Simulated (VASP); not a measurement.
# LiF (Cmme) in VASP: single point with LDA

Aim: the single point of LiF with LDA.

Program: VASP 6.6.1. These are calculated values, not measurements. Logs are shortened: lines on timing, memory, paths and dates and some standing lists are left out, and cuts for length are marked.

### 1 The cell of the first run

The structure is orthorhombic, space group Cmme (No. 67). Conventional cell: a = 4.932 Å, b = 9.863 Å, c = 2.466 Å, α = 90.00°, β = 90.00°, γ = 90.00°. Li (site symmetry 222) has 8 F at 2.06 to 2.22 Å and 6 Li at 2.47 Å within 2.7 Å. Li (site symmetry 2/m) has 8 F at 2.06 to 2.22 Å and 6 Li at 2.47 Å within 2.7 Å. F (site symmetry m) has 8 Li at 2.06 to 2.22 Å and 6 F at 2.47 to 2.48 Å within 2.7 Å.

### 2 Single point, LDA (mode frozen in, largest shift 0.14 Å)

The input, INCAR:

```
  ALGO = Normal
  EDIFF = 1E-6
  ENCUT = 520
  ISIF = 2
  ISMEAR = 0
  LASPH = T
  LCHARG = F
  LREAL = F
  LWAVE = F
  NBANDS = 30
  NELM = 80
  PREC = Accurate
  SIGMA = 0.02
```

The input, KPOINTS:

```
k-points
0
Gamma
  8 6 6
```

The input, POSCAR:

```
LiF
1.0
   -2.4658367964      0.0000000000      0.0000000000
    0.0000000000      0.0000000000     -4.9316735928
    0.0000000000     -4.9316735928     -2.4658367964
Li F
4 4
Direct
    0.0000000000      0.7500000000      0.5000000000
    0.0000000000      0.2500000000      0.5000000000
    0.0000000000      0.5000000000      1.0000000000
    0.0000000000      1.0000000000      1.0000000000
    0.4432241419      0.6250000000      0.2500000000
    0.5567758581      0.1250000000      0.2500000000
    0.5567758581      0.3750000000      0.7500000000
    0.4432241419      0.8750000000      0.7500000000
```

Potentials or basis: VASP PAW LDA potentials, release 64 (Li_sv, F).

Command:

```console
> cat potpaw_LDA.64/Li_sv/POTCAR potpaw_LDA.64/F/POTCAR > POTCAR
> mpirun -np 1 vasp_std > vasp.out
```

OUTCAR:

```text
EDIFF = 1E-6
   ENCUT = 520
   ISIF = 2
   ISMEAR = 0
   LASPH = T
   LREAL = F
   NELM = 80
   PREC = Accurate

 ion  position               nearest neighbor table
   1  0.000  0.750  0.500-   5 2.06   8 2.06   7 2.06   6 2.06   6 2.22   7 2.22   5 2.22   8 2.22
                             4 2.47   2 2.47   2 2.47   3 2.47
   2  0.000  0.250  0.500-   5 2.06   8 2.06   7 2.06   6 2.06   6 2.22   7 2.22   5 2.22   8 2.22
                             3 2.47   1 2.47   1 2.47   4 2.47
   3  0.000  0.500  0.000-   5 2.06   8 2.06   7 2.06   6 2.06   6 2.22   7 2.22   5 2.22   8 2.22
                             1 2.47   4 2.47   2 2.47   4 2.47
   4  0.000  0.000  0.000-   5 2.06   8 2.06   7 2.06   6 2.06   6 2.22   7 2.22   8 2.22   5 2.22
                             2 2.47   3 2.47   1 2.47   3 2.47
   5  0.443  0.625  0.250-   1 2.06   2 2.06   3 2.06   4 2.06   1 2.22   3 2.22   2 2.22   4 2.22

   6  0.557  0.125  0.250-   1 2.06   2 2.06   3 2.06   4 2.06   1 2.22   2 2.22   3 2.22   4 2.22

   7  0.557  0.375  0.750-   1 2.06   2 2.06   3 2.06   4 2.06   1 2.22   2 2.22   3 2.22   4 2.22

   8  0.443  0.875  0.750-   1 2.06   2 2.06   3 2.06   4 2.06   1 2.22   4 2.22   3 2.22   2 2.22

  LATTYP: Found a base centered orthorhombic cell.
 ALAT       =     4.9316735928
 B/A-ratio  =     2.0000000000
 C/A-ratio  =     0.5000000000

  Lattice vectors:

 A1 = (   0.0000000000,   4.9316735928,  -2.4658367964)
 A2 = (   0.0000000000,  -4.9316735928,  -2.4658367964)
 A3 = (  -2.4658367964,   0.0000000000,   0.0000000000)

Analysis of symmetry for initial positions (statically):
=====================================================================
 Subroutine PRICEL returns:
 Original cell was already a primitive cell.

 Routine SETGRP: Setting up the symmetry group for a
 base centered orthorhombic supercell.

 Subroutine GETGRP returns: Found  8 space group operations
 (whereof  4 operations were pure point group operations)
 out of a pool of  8 trial point group operations.

The static configuration has the point symmetry C_2h.
 The point group associated with its full space group is D_2h.

Analysis of symmetry for dynamics (positions and initial velocities):
=====================================================================
 Subroutine PRICEL returns:
 Original cell was already a primitive cell.

 Routine SETGRP: Setting up the symmetry group for a
 base centered orthorhombic supercell.

 Subroutine GETGRP returns: Found  8 space group operations
 (whereof  4 operations were pure point group operations)
 out of a pool of  8 trial point group operations.

The dynamic configuration has the point symmetry C_2h.
 The point group associated with its full space group is D_2h.

 Subroutine INISYM returns: Found  8 space group operations
 (whereof  4 operations are pure point group operations),
 and found     1 'primitive' translations

----------------------------------------------------------------------------------------

                                     Primitive cell

  volume of cell :      59.9726

  direct lattice vectors                    reciprocal lattice vectors
    -2.465836796  0.000000000  0.000000000    -0.405541843  0.000000000  0.000000000
     0.000000000  0.000000000 -4.931673593     0.000000000  0.101385461 -0.202770922
     0.000000000 -4.931673593 -2.465836796     0.000000000 -0.202770922  0.000000000

  length of vectors
     2.465836796  4.931673593  5.513778698     0.405541843  0.226704782  0.202770922

  position of ions in fractional coordinates (direct lattice)
     0.000000000  0.750000000  0.500000000
     0.000000000  0.250000000  0.500000000
     0.000000000  0.500000000  0.000000000
     0.000000000  0.000000000  0.000000000
     0.443224142  0.625000000  0.250000000
     0.556775858  0.125000000  0.250000000
     0.556775858  0.375000000  0.750000000
     0.443224142  0.875000000  0.750000000

  ion indices of the primitive-cell ions
   primitive index   ion index
                 1           1
                 2           2
                 3           3
                 4           4
                 5           5
                 6           6
                 7           7
                 8           8

----------------------------------------------------------------------------------------

 KPOINTS: k-points

Automatic generation of k-mesh.
 Grid dimensions read from file:
 generate k-points for:    8    6    6

 Generating k-lattice:

  Cartesian coordinates                     Fractional coordinates (reciprocal lattice)
    -0.050692730  0.000000000  0.000000000     0.125000000  0.000000000  0.000000000
     0.000000000  0.016897577 -0.033795154     0.000000000  0.166666667  0.000000000
     0.000000000 -0.033795154  0.000000000     0.000000000  0.000000000  0.166666667

  Length of vectors
     0.050692730  0.037784130  0.033795154

  Shift w.r.t. Gamma in fractional coordinates (k-lattice)
     0.000000000  0.000000000  0.000000000

 Subroutine IBZKPT returns following result:
 ===========================================

 Found     65 irreducible k-points:

 Following reciprocal coordinates:
            Coordinates               Weight
  0.000000  0.000000  0.000000      1.000000
  0.125000  0.000000  0.000000      2.000000
  0.250000  0.000000  0.000000      2.000000
  0.375000  0.000000  0.000000      2.000000
  0.500000  0.000000  0.000000      1.000000
  0.000000  0.166667  0.000000      4.000000
[... 16 lines left out ...]
  0.250000  0.000000  0.166667      4.000000
  0.375000  0.000000  0.166667      4.000000
 [... further k-points ...]
   k-points           NKPTS =     65   k-points in BZ     NKDIM =     65   number of bands    NBANDS=     30
   number of dos      NEDOS =    301   number of ions     NIONS =      8
   total plane-waves  NPLWV =  30240
   dimension x,y,z NGX =    18 NGY =   40 NGZ =   42
   dimension x,y,z NGXF=    36 NGYF=   80 NGZF=   84
   ions per type =               4   4
   NGX,Y,Z   is equivalent  to a cutoff of  12.14, 13.48, 12.66 a.u.
   NGXF,Y,Z  is equivalent  to a cutoff of  24.27, 26.97, 25.33 a.u.
 SYSTEM =  unknown system
   PREC   = accura    normal or accurate (medium, high low for compatibility)
   ISTART =      0    job   : 0-new  1-cont  2-samecut
   ICHARG =      2    charge: 1-file 2-atom 10-const
   ISPIN  =      1    spin polarized calculation?
   LNONCOLLINEAR =      F non collinear calculations
   LSORBIT =      F    spin-orbit coupling
   LASPH  =      T    aspherical Exc in radial PAW
   ENCUT  =  520.0 eV  38.22 Ry    6.18 a.u.   4.58  9.17 10.25*2*pi/ulx,y,z
   NELM   =     80;   NELMIN=  2; NELMDL= -5     # of ELM steps
   EDIFF  = 0.1E-05   stopping-criterion for ELM
   LREAL  =      F    real-space projection
   EDIFFG = 0.1E-04   stopping-criterion for IOM
   NSW    =      0    number of steps for IOM
   IBRION =     -1    ionic relax: 0-MD 1-quasi-New 2-CG
   NFREE  =      0    steps in history (QN), initial steepest desc. (CG)
   ISIF   =      2    stress and relaxation
   ISYM   =      2    0-nonsym 1-usesym 2-fastsym
   POTIM  = 0.5000    time-step for ionic-motion
   TEBEG  =    0.0;   TEEND  =   0.0 temperature during run
   PSTRESS=    0.0 pullay stress
   NELECT =      40.0000    total number of electrons
   NUPDOWN=      -1.0000    fix difference up-down
   EMIN   =  10.00;   EMAX   =-10.00  energy-range for DOS
   EFERMI =   0.00;   METHOD = LEGACY
   ISMEAR =     0;   SIGMA  =   0.02  broadening in eV -4-tet -1-fermi 0-gaus
   EFERMI_NEDOS =   21; number of points for ismear=-14 and -15
   IALGO  =     38    algorithm
   IMIX   =      4    mixing-type and parameters
     AMIX     =   0.40;   BMIX     =  1.00
     AMIX_MAG =   1.60;   BMIX_MAG =  1.00
  volume/ion in A,a.u.               =       7.50        50.59
  Fermi-wavevector in a.u.,A,eV,Ry     =   1.430355  2.702979 27.836369  2.045915
  Thomas-Fermi vector in A             =   2.550209
   LORBIT       =      0    0 simple, 1 ext, 2 COOP (PROOUT), +10 PAW based schemes
   GGA     = CA    functional components
   LHFCALC =     F    Hartree Fock is set to
   AEXX    =    0.0000 exact exchange contribution
   IVDW    =     0    specifies the selected vdW correction
   LEPSILON=     F    determine dielectric tensor
   LRPA    =     F    only Hartree local field effects (RPA)
 non-spin polarized calculation
 Gauss-broadening in eV      SIGMA  =   0.02
  energy-cutoff  :      520.00
  volume of cell :       59.97
 maximum number of plane-waves:      1634
   NGX =  9   NGY = 19   NGZ = 21

 number of electron      40.0000044 magnetization

 Free energy of the ion-electron system (eV)
  ---------------------------------------------------
  ext. energy  EPLUGINS =         0.00000000
  ---------------------------------------------------
  free energy    TOTEN  =       -39.74589262 eV

  energy without entropy =      -39.74589262  energy(sigma->0) =      -39.74589262

 E-fermi :   0.7459     XC(G=0): -11.1340

 val. band max:        0.5778119966   @ k =   0.0000   0.0000   0.5000
 cond. band min:       8.9454181430   @ k =   0.0000   0.0000   0.0000
 fundamental gap:      8.3676061464
 Fermi energy:         0.7459206779

 k-point     1 :       0.0000    0.0000    0.0000
  band No.  band energies     occupation
      1     -40.8897      2.00000
      2     -40.8041      2.00000
      3     -40.7792      2.00000
      4     -40.7639      2.00000
      5     -20.2763      2.00000
      6     -19.7176      2.00000
[... 22 lines left out ...]
     29      16.9824      0.00000
     30      19.7218      0.00000

 k-point     2 :       0.1250    0.0000    0.0000
  band No.  band energies     occupation
      1     -40.8775      2.00000
      2     -40.7944      2.00000
      3     -40.7702      2.00000
      4     -40.7550      2.00000
      5     -20.1968      2.00000
      6     -19.6202      2.00000
[... 22 lines left out ...]
     29      16.1993      0.00000
     30      18.0879      0.00000

 k-point     3 :       0.2500    0.0000    0.0000
  band No.  band energies     occupation
      1     -40.8484      2.00000
      2     -40.7711      2.00000
      3     -40.7485      2.00000
      4     -40.7333      2.00000
      5     -19.9973      2.00000
      6     -19.3735      2.00000
[... 682 lines left out ...]
     29      15.7006      0.00000
     30      16.4817      0.00000

 k-point    24 :       0.3750    0.0000    0.1667
  band No.  band energies     occupation
      1     -40.8146      2.00000
      2     -40.7523      2.00000
      3     -40.7356      2.00000
      4     -40.7024      2.00000
      5     -19.7431      2.00000
      6     -19.1586      2.00000
[... 22 lines left out ...]
     29      14.9648      0.00000
     30      15.4794      0.00000

 [... further k-points ...]
[... 5 lines left out ...]
  --------------------------------------------------------------------------------------
  -------------------------------------------------------------------------------------
  Total        0.5775769     -0.2025758     -0.4496941      0.0000000      0.0000000      0.0000000
  in kB       15.4300532     -5.4118425    -12.0136447      0.0000000      0.0000000      0.0000000
  external PRESSURE =      -0.6651447 kB  Pullay stress =       0.0000000 kB

 VOLUME and BASIS-vectors are now :
 -----------------------------------------------------------------------------
  energy-cutoff  :      520.00
  volume of cell :       59.97
      direct lattice vectors                 reciprocal lattice vectors
    -2.465836796  0.000000000  0.000000000    -0.405541843  0.000000000  0.000000000
     0.000000000  0.000000000 -4.931673593     0.000000000  0.101385461 -0.202770922
     0.000000000 -4.931673593 -2.465836796     0.000000000 -0.202770922  0.000000000

 POSITION                                       TOTAL-FORCE (eV/Angst)
 -----------------------------------------------------------------------------------
      0.00000     -2.46584     -4.93167        -0.000000     -0.000000      0.000000
      0.00000     -2.46584     -2.46584         0.000000     -0.000000      0.000000
      0.00000      0.00000     -2.46584         0.000000     -0.000000     -0.000000
      0.00000      0.00000      0.00000         0.000000     -0.000000     -0.000000
     -1.09292     -1.23292     -3.69876         0.284290     -0.040300      0.000000
     -1.37292     -1.23292     -1.23292        -0.284290     -0.040300      0.000000
     -1.37292     -3.69876     -3.69876        -0.284290      0.040300     -0.000000
     -1.09292     -3.69876     -6.16459         0.284290      0.040300     -0.000000
 -----------------------------------------------------------------------------------
    total drift:                               -0.000000      0.000000      0.000000

  FREE ENERGIE OF THE ION-ELECTRON SYSTEM (eV)
  ---------------------------------------------------
  free  energy   TOTEN  =       -39.7458926169 eV

  energy  without entropy=      -39.7458926169  energy(sigma->0) =      -39.74589262
```

Wall time 65 s (1 thread of AMD EPYC 9R14 (Zen 4), shared host); peak memory 0.17 GiB.

What came out:

* Free energy: -39.7459 eV
* Largest force: 0.287 eV/Å
* Band gap on the k mesh: 8.37 eV

Forces in eV/Å, atoms in the order of the input:
```
Li   0.000  0.000  0.000
Li   0.000  0.000  0.000
Li   0.000  0.000  0.000
Li   0.000  0.000  0.000
F    0.284 -0.040  0.000
F   -0.284 -0.040  0.000
F   -0.284  0.040  0.000
F    0.284  0.040  0.000
```

Levels at points of the mesh, in eV from the valence-band top:
| k point | band 18 | band 19 | band 20 | band 21 | band 22 | band 23 |
| --- | --- | --- | --- | --- | --- | --- |
| (0.00, 0.00, 0.00) | -0.25 | -0.17 | -0.13 | 8.37 | 9.49 | 11.60 |
| (0.50, 0.00, 0.00) | -0.42 | -0.34 | -0.11 | 9.41 | 12.31 | 12.49 |
| (0.00, 0.50, 0.00) | -0.42 | -0.17 | -0.17 | 9.75 | 9.75 | 11.49 |
| (0.50, 0.50, 0.00) | -1.46 | -0.67 | -0.67 | 11.55 | 11.55 | 12.16 |
| (0.00, 0.00, 0.50) | -0.29 | -0.29 | 0.00 | 9.23 | 9.26 | 9.45 |
| (0.50, 0.00, 0.50) | -0.29 | -0.25 | -0.03 | 10.51 | 11.04 | 11.28 |

Caveat: the cell differs from its parent crystal (mode frozen in, largest shift 0.14 Å); the cutoff is under 1.25 times the usual one of these potentials, so pressure, stress and relaxed cells hold a basis-set (Pulay) error.
